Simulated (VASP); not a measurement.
# Si (I4/mmm) in VASP: notebook, part 2 of 2

VASP 6.6.1.

### 4 Single point, LDA (strain +0.015 along x and y, +0.015 along z, atoms carried along)

INCAR reads:

```
ALGO = Normal ; EDIFF = 1E-6
ENCUT = 520 ; ISIF = 2
ISMEAR = 0 ; LASPH = True
LCHARG = False ; LREAL = False
LWAVE = False ; NBANDS = 8
NELM = 80 ; PREC = Accurate
SIGMA = 0.15
```

KPOINTS reads:

```
k-points
0
Gamma
  22 22 22
```

POSCAR reads:

```
Si
1.0
   -1.6513186540      1.6513186540      1.3401347978
    1.6513186540     -1.6513186540      1.3401347978
    1.6513186540      1.6513186540     -1.3401347978
Si
1
Direct
    0.0000000000      0.0000000000      0.0000000000
```

Potentials or basis: VASP PAW LDA potentials, release 64 (Si).

Command:

```console
> cat potpaw_LDA.64/Si/POTCAR > POTCAR
> mpirun -np 1 vasp_std > vasp.out
```

OUTCAR:

```text
EDIFF = 1E-6
   ENCUT = 520
   ISIF = 2
   ISMEAR = 0
   LASPH = True
   LREAL = False
   NELM = 80
   PREC = Accurate

 ion  position               nearest neighbor table
   1  0.000  0.000  0.000-

  LATTYP: Found a body centered tetragonal cell.
 ALAT       =     3.3026373080
 C/A-ratio  =     0.8115543263

  Lattice vectors:

 A1 = (  -1.6513186540,   1.6513186540,   1.3401347978)
 A2 = (   1.6513186540,  -1.6513186540,   1.3401347978)
 A3 = (   1.6513186540,   1.6513186540,  -1.3401347978)

Analysis of symmetry for initial positions (statically):
=====================================================================
 Subroutine PRICEL returns:
 Original cell was already a primitive cell.

 Routine SETGRP: Setting up the symmetry group for a
 body centered tetragonal supercell.

 Subroutine GETGRP returns: Found 16 space group operations
 (whereof 16 operations were pure point group operations)
 out of a pool of 16 trial point group operations.

The static configuration has the point symmetry D_4h.

Analysis of symmetry for dynamics (positions and initial velocities):
=====================================================================
 Subroutine PRICEL returns:
 Original cell was already a primitive cell.

 Routine SETGRP: Setting up the symmetry group for a
 body centered tetragonal supercell.

 Subroutine GETGRP returns: Found 16 space group operations
 (whereof 16 operations were pure point group operations)
 out of a pool of 16 trial point group operations.

The dynamic configuration has the point symmetry D_4h.

 Subroutine INISYM returns: Found 16 space group operations
 (whereof 16 operations are pure point group operations),
 and found     1 'primitive' translations

----------------------------------------------------------------------------------------

                                     Primitive cell

  volume of cell :      14.6174

  direct lattice vectors                    reciprocal lattice vectors
[... 103 lines left out ...]
   IMIX   =      4    mixing-type and parameters
     AMIX     =   0.40;   BMIX     =  1.00
     AMIX_MAG =   1.60;   BMIX_MAG =  1.00
  volume/ion in A,a.u.               =      14.62        98.64
  Fermi-wavevector in a.u.,A,eV,Ry     =   1.062849  2.008493 15.369783  1.129647
  Thomas-Fermi vector in A             =   2.198313
   LORBIT       =      0    0 simple, 1 ext, 2 COOP (PROOUT), +10 PAW based schemes
   GGA     = CA    functional components
   LHFCALC =     F    Hartree Fock is set to
   AEXX    =    0.0000 exact exchange contribution
   IVDW    =     0    specifies the selected vdW correction
   LEPSILON=     F    determine dielectric tensor
   LRPA    =     F    only Hartree local field effects (RPA)
 non-spin polarized calculation
 Gauss-broadening in eV      SIGMA  =   0.15
  energy-cutoff  :      520.00
  volume of cell :       14.62
 maximum number of plane-waves:       419
   NGX =  9   NGY =  9   NGZ =  9

 number of electron       4.0000000 magnetization

 Free energy of the ion-electron system (eV)
  ---------------------------------------------------
  ext. energy  EPLUGINS =         0.00000000
  ---------------------------------------------------
  free energy    TOTEN  =        -5.55794170 eV

  energy without entropy =       -5.55318486  energy(sigma->0) =       -5.55556328

 E-fermi :   9.9325     XC(G=0): -11.2136

 val. band max:        9.9312763336   @ k =  -0.1818  -0.4545   0.0455
 cond. band min:       9.9341198158   @ k =   0.3636   0.2273   0.1818
 fundamental gap:      0.0028434822
 Fermi energy:         9.9325162006

 k-point     1 :       0.0000    0.0000    0.0000
  band No.  band energies     occupation
      1      -4.3314      2.00000
      2      19.4373      0.00000
      3      19.5210      0.00000
      4      19.5210      0.00000
      5      22.7106      0.00000
      6      22.9337      0.00000
      7      24.8560      0.00000
      8      24.8560      0.00000
[... 243 lines left out ...]
 k-point    24 :      -0.4545    0.0455   -0.0000
  band No.  band energies     occupation
      1       1.7204      2.00000
      2       6.4000      2.00000
      3      13.7597      0.00000
      4      15.7518      0.00000
      5      17.3808      0.00000
      6      19.7941      0.00000
      7      28.3208      0.00000
      8      31.1196      0.00000

 [... further k-points ...]
[... 5 lines left out ...]
  --------------------------------------------------------------------------------------
  -------------------------------------------------------------------------------------
  Total       -0.3330506     -0.3330506     -0.4505203      0.0000000     -0.0000000      0.0000000
  in kB      -36.5048500    -36.5048500    -49.3804084      0.0000000     -0.0000000      0.0000000
  external PRESSURE =     -40.7967028 kB  Pullay stress =       0.0000000 kB

 VOLUME and BASIS-vectors are now :
 -----------------------------------------------------------------------------
  energy-cutoff  :      520.00
  volume of cell :       14.62
      direct lattice vectors                 reciprocal lattice vectors
    -1.651318654  1.651318654  1.340134798     0.000000000  0.302788319  0.373096797
     1.651318654 -1.651318654  1.340134798     0.302788319  0.000000000  0.373096797
     1.651318654  1.651318654 -1.340134798     0.302788319  0.302788319  0.000000000

 POSITION                                       TOTAL-FORCE (eV/Angst)
 -----------------------------------------------------------------------------------
      0.00000      0.00000      0.00000         0.000000      0.000000     -0.000000
 -----------------------------------------------------------------------------------
    total drift:                                0.000000      0.000000      0.000000

  FREE ENERGIE OF THE ION-ELECTRON SYSTEM (eV)
  ---------------------------------------------------
  free  energy   TOTEN  =        -5.5579417016 eV

  energy  without entropy=       -5.5531848636  energy(sigma->0) =       -5.55556328
```

OSZICAR:

```text
N       E                     dE             d eps       ncg     rms          rms(c)
DAV:   1    -0.288860948921E+01   -0.28886E+01   -0.17807E+03 14296   0.380E+02
DAV:   2    -0.556152005250E+01   -0.26729E+01   -0.25307E+01 19728   0.308E+01
DAV:   3    -0.557849566137E+01   -0.16976E-01   -0.16966E-01 15504   0.261E+00
DAV:   4    -0.557851423488E+01   -0.18574E-04   -0.18573E-04 21648   0.929E-02
DAV:   5    -0.557851423791E+01   -0.30235E-08   -0.34400E-08 15600   0.764E-04    0.276E+00
DAV:   6    -0.556512821373E+01    0.13386E-01   -0.46709E-03 15352   0.287E-01    0.153E+00
DAV:   7    -0.555797969467E+01    0.71485E-02   -0.85009E-03 15824   0.387E-01    0.115E-01
DAV:   8    -0.555794160563E+01    0.38089E-04   -0.28008E-05 19920   0.422E-02    0.163E-02
DAV:   9    -0.555794170164E+01   -0.96012E-07   -0.10721E-07 16600   0.236E-03
   1 F= -.55579417E+01 E0= -.55555633E+01  d E =-.475684E-02
```

It took 51 s on 1 thread of AMD EPYC 7R43 (Zen 3), shared host; peak memory 0.15 GiB.

What came out:

* Free energy: -5.5579 eV
* Pressure: -4.1 GPa
* Band gap on the k mesh: none (metal or under the smearing width)

Levels at points of the mesh, in eV from the Fermi level:
```tsv
k point	band 1	band 2	band 3	band 4	band 5
(0.00, 0.00, 0.00)	-14.26	9.50	9.59	9.59	12.78
(0.50, 0.00, 0.00)	-6.15	-5.99	4.55	6.30	6.37
(0.50, 0.50, 0.00)	-8.37	-7.05	8.54	11.09	11.35
(0.50, 0.50, 0.50)	-2.28	-2.28	-1.67	1.42	3.98
```

### 5 Summary

```tsv
cell	gap on the mesh (eV)	pressure (GPa)
strain +0.015 along x and y, +0.000 along z, atoms carried along	none	-2.7
strain +0.030 along x and y, -0.015 along z, atoms carried along	none	-3.7
strain +0.015 along x and y, +0.015 along z, atoms carried along	none	-4.1
```

Alike in all rows: task single point; level LDA; potentials or basis VASP PAW LDA potentials, release 64 (Si); no spin polarisation; k mesh 22 × 22 × 22; cutoff (eV) 520; smearing gaussian 0.15 eV.

Total energies depend on the potentials used, so only differences within one code and one set of settings carry meaning.
